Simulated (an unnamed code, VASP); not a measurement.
## TaC: VASP beside the unnamed code

Wanted: the spread between two codes on one cell, functional and k mesh. The cell is taken from a series of runs on this material, whose earlier steps may have relaxed, scaled, displaced or heated it; both programs get it as it stands.

Calculated with the unnamed code; plane waves, with VASP 6.6.1 beside it; PBEsol.

## 1. The starting structure

Symmetry: I4/mmm, No. 139, tetragonal system. The conventional cell has a = 3.158 Å, b = 3.158 Å, c = 4.262 Å, α = 90.00°, β = 90.00°, γ = 90.00°. C has 6 Ta at 2.13 to 2.23 Å nearest. Nearest to Ta lie 6 C at 2.13 to 2.23 Å. Farther neighbours are not listed.

## 2. The unnamed code: zone-centre phonons, PBEsol

The unnamed code runs on its PAW soft_1 files.

Second derivatives magnify differences that forces hide, and they need a tight electronic threshold.

File input.yaml:

```yaml
crystal:
  lattice:
    - [0.0, 2.2328268416, 2.1309709578]
    - [2.2328268416, 0.0, 2.1309709578]
    - [2.2328268416, 2.2328268416, 0.0]
  atoms:
    - { symbol: C, position: [0.5, 0.5, 0.5] }
    - { symbol: Ta, position: [0.0, 0.0, 0.0] }
kpoints:
  mp_grid: { grid: [16, 16, 16] }
hamiltonian:
  xc: pbesol
  pseudopotentials: { kind: paw, paw: { folder: soft_1 }, xc_functional: pbe }
scf:
  occupations: { method: methfessel_paxton, width: 0.2 }
output:
  eigenvalues: true
phonons:
  method: dfpt
```

On the command line:

```console
$ dft run input.yaml --threads 4 --pin off --max-ram 10240MiB --backend cpu --events-out ev --progress --plain --runs-dir out
```

Numbers of over 12 decimals in the logs are rounded to 6 here.

What it wrote:

```text
zone centre: on kpoints.mp_grid the ground state, and the responses unless they are solved on pairs of k-points, stand on 621 of the mesh's 4096 k-points, reduced under 8 symmetry operations, with k and −k counted as one. Each operation leaves every solved displacement unchanged or reverses it
Engine: dft, x86_64-unknown-linux-gnu
Pseudopotentials: kind: paw
Pseudopotential: C, paw, valence charge 4, recommended cutoff 420 eV (normal), soft_1/C.paw
Pseudopotential: Ta, paw, valence charge 13, recommended cutoff 420 eV (normal), soft_1/Ta.paw
Functional definition: PBEsol
  exchange = pbesol_x
  correlation = pbesol_c
Crystal: 2 atoms, lattice volume = 21.248 Å³
Basis set: ecut = 420 eV, 403 PW (Γ), exchange–correlation on 48×48×48 points (8 copies of the dense FFT grid, shifted against one another)
Bands: 13, of which v1, the nominal top of the filled ones, is band 9 counted from 1 (8 counted from 0)
Symmetry: 16 space group operations
k-points: 621 of 4096 (irreducible under 8 space group operations)
Non-local potential: C, projectors of the file, l = 0: 2, l = 1: 2, l = 2: 1
Non-local potential: Ta, projectors of the file, l = 0: 3, l = 1: 2, l = 2: 2, l = 3: 1
PAW form: soft (Blöchl's): semilocal exchange-correlation on the pseudo side does not see the compensation charge
PAW frozen core: C, regenerated for the run's functional, and the local potential with it (the file was generated under x = pbe(κ = 0.804, μ = 0.219515), c = pbe(β = 0.066725))
PAW frozen core: Ta, regenerated for the run's functional, and the local potential with it (the file was generated under x = pbe(κ = 0.804, μ = 0.219515), c = pbe(β = 0.066725))
PAW one-centre angular grid: C, 110 points (default); XC on 64 Gauss nodes
PAW one-centre angular grid: Ta, 590 points (default); XC on 64 Gauss nodes
Initial density: superposition of atomic densities (chi_scale 0.1, normalization cell, long waves kept (reshape's long-wave potential 0.00 eV rms))
Initial wavefunctions: pseudopotential atomic-orbital guess
Functional: x = pbesol(κ = 0.804, μ = 0.123457), c = pbesol(β = 0.046)
SCF iter   1: F=—  HF=-10056.256053 eV  |F-HF|=—  |Δ(HF+E_count)|=         —  Δρ=1.08e-1  dr2=3.42e0  ethr=3.10e-3  ⟨swp⟩=5.0  Hψ=39584  notcnv=0
preconditioner: auto → none  [metal: Δε(μ)=0.010 eV  Ē_g=11.385 eV  σ=0.200 eV  W_gap=0.04  n_scr=8 (ndim 8)  ℏωp=24.2 eV  f_vac=0.000  D(μ)=0.59/eV (n_scr^D=0)  sad-step TF]
SCF iter   2: F=—  HF=-10055.803374 eV  |F-HF|=—  |Δ(HF+E_count)|=   4.53e-1  S|Δr|=    0.00e0  Δρ=7.51e-2  dr2=1.66e0  ethr=3.10e-3  ⟨swp⟩=5.0  Hψ=61785  notcnv=0  defer=1
automatic band count: the SCF goes on with 17 bands, as 13 were too few: they end inside the smearing window of the response
SCF iter   3: F=—  HF=-10055.363839 eV  |F-HF|=—  |Δ(HF+E_count)|=   4.40e-1  S|Δr|=    0.00e0  Δρ=4.94e-3  dr2=3.62e-3  ethr=3.10e-3  ⟨swp⟩=2.0  Hψ=18949  notcnv=0  defer=1806
SCF iter   4: F=—  HF=-10055.363833 eV  |F-HF|=—  |Δ(HF+E_count)|=   5.43e-6  S|Δr|=    0.00e0  Δρ=7.31e-4  dr2=6.93e-5  ethr=2.13e-5  ⟨swp⟩=2.5  Hψ=13022  notcnv=0  defer=1804
SCF iter   5: F=—  HF=-10055.363862 eV  |F-HF|=—  |Δ(HF+E_count)|=   2.87e-5  S|Δr|=    0.00e0  Δρ=8.55e-5  dr2=6.17e-7  ethr=4.08e-7  ⟨swp⟩=2.5  Hψ=13838  notcnv=0  defer=1804
SCF iter   6: F=—  HF=-10055.363862 eV  |F-HF|=—  |Δ(HF+E_count)|=   6.00e-8  S|Δr|=    0.00e0  Δρ=7.04e-6  dr2=2.37e-9  ethr=3.63e-9  ⟨swp⟩=2.6  Hψ=13803  notcnv=0  defer=1804
SCF iter   7: F=—  HF=-10055.363862 eV  |F-HF|=—  |Δ(HF+E_count)|=   1.37e-9  S|Δr|=    0.00e0  Δρ=4.19e-7  dr2=3.47e-11  ethr=1.40e-11  ⟨swp⟩=2.3  Hψ=12104  notcnv=0  defer=1804
SCF iter   8: F=-10055.363862 eV  HF=-10055.363862 eV  |F-HF|=1.82e-12  |Δ(HF+E_count)|=  7.28e-12  S|Δr|=    0.00e0  Δρ=3.78e-8  dr2=3.50e-13  ethr=1.00e-12  ⟨swp⟩=10.0  Hψ=47783  notcnv=0
SCF 1 converged in 8 iterations: F = -10055.363862 eV  dr2 = 3.50e-13
  greatest PAW one-centre occupation: 0.999 electrons in one spin orbital (limit 2), on the Ta atom at site 1 (counted from 0), in its partial waves of l = 0
DFPT response loops at Γ: preconditioner auto → Kerker (q_TF=auto, 2.629 Å⁻¹) (partly filled bands, converged f_vac=0.000); β = 1.00, the filter's whole step (`scf.mixing.beta` (0.50) is not read by the response loops under this deck's `scf.mixing.preconditioner`; to damp them name `kerker` or `kerker_dos`, under which they read `scf.mixing.beta`, and type it under 1.00, their step now; both keys bind the ground state too); Broyden in place of MSR1
SCF converged after 8 iterations
Stability not checked: this state was not tested for a lower state beside it, because cold or Methfessel-Paxton smearing, or corrected tetrahedra, fill the levels in a way that the test cannot read (fill_not_monotonic; see scf.lower_state_search)
Free energy (F): -10055.363862 eV
Harris-Foulkes:  -10055.363862 eV  (|F-HF|=1.82e-12)
Internal energy: -10055.363083 eV  (E = F + TS)
E sigma→0 (E₀):  -10055.363667 eV
Entropy (-TS):   -0.000779 eV (-0.390 meV/atom)
Fermi energy:    20.655312 eV
Step filling:    the computed levels leave a gap of 0.0154 eV = 0.1 smearing widths at the electron count; against every level under it full and every level over it empty, smearing changes F+E_penalty+E_count by -0.746 meV and its σ→0 estimate by -0.551 meV
--- Per-component energies (eV) ---
  E_band       = -53.784352
  E_kinetic    = 483.508594
  E_local      = -524.801017  (includes V_loc(G=0)·N_el)
  E_nonlocal   = 15.307246
  E_hartree    = 189.838667
  E_xc         = -367.952512
  E_vxc        = -294.444427  (∫ρ·V_xc dr)
  E_paw        = -8277.664106  (= ΣΔE_a)
  E_vpaw       = -113.032194  (= ΣTr[D̂ρ^β])
  E_aug_tail   = 0.000117  (compensation charges beyond the density's cutoff)
  E_ewald      = -1573.834886
  E_core_change = 0.234813  (= ΣΔE_core)
  E_smearing   = -0.000779  (= −TS)
  E_closure    = -0.000000  (closes the sum)
  Σ components = -10055.363862   (vs F -10055.363862, Δ=0.00e0)
--- Band table (eV; the first three rows and the last of 621) ---
  k-point 0: bands = [... 5 lower, 19.0266, 19.0266, 19.5932, 20.0271, 20.0271, 20.3511, 20.9998, 21.5006, ... 4 higher]
  k-point 1: bands = [... 5 lower, 18.5468, 18.7579, 19.1457, 19.6426, 19.8789, 20.5307, 21.8882, 22.3827, ... 4 higher]
  k-point 2: bands = [... 5 lower, 17.5185, 17.8919, 18.2179, 19.8259, 20.0275, 20.9547, 23.2650, 23.8072, ... 4 higher]
  k-point 620: bands = [... 5 lower, 15.7568, 16.4510, 18.6576, 18.6576, 23.4682, 24.9909, 24.9909, 28.2379, ... 4 higher]
--- Phonons (Γ-DFPT): 4 representative perturbations + reference, on 621 of 4096 k-points (Σ response iterations 12) ---
  k mesh reduced under 8 symmetry operations, with k and −k counted as one. Each operation leaves every solved displacement unchanged or reverses it
  ASR residual: 2.075e-5 → 0.000e0 eV/Å²; symmetrization residual: 2.184e-7 eV/Å²
  ASR residual per site (eV/Å²): 2.07e-5 6.20e-6
  Γ frequencies (cm⁻¹): 0.00 0.00 0.00 530.46 530.46 708.78
  non-analytic LO–TO correction: not included (Born effective charges unavailable; polar crystals: no LO–TO splitting at Γ)
```

Run time: 60 s. Hardware: 4 threads of Intel Xeon at 2.50GHz (Skylake/Cascade Lake), shared host; peak memory 0.83 GiB.

(Part 1 of 2 ends here.)

[Lines on the potential files, build, host, timing and source positions are cut from VASP's logs without a mark.]

[Logs are printed without paths, hosts, clocks, repeated set-up lines and the standing remarks that a program may print on its own settings, such as how far it seeks lower states.]

[Hosts, paths, dates, database ids (printed as entryN), source tags and the programs' standing remarks are cut or masked in the printed files.]

[VASP runs that did not converge can be left out without a line of their own.]
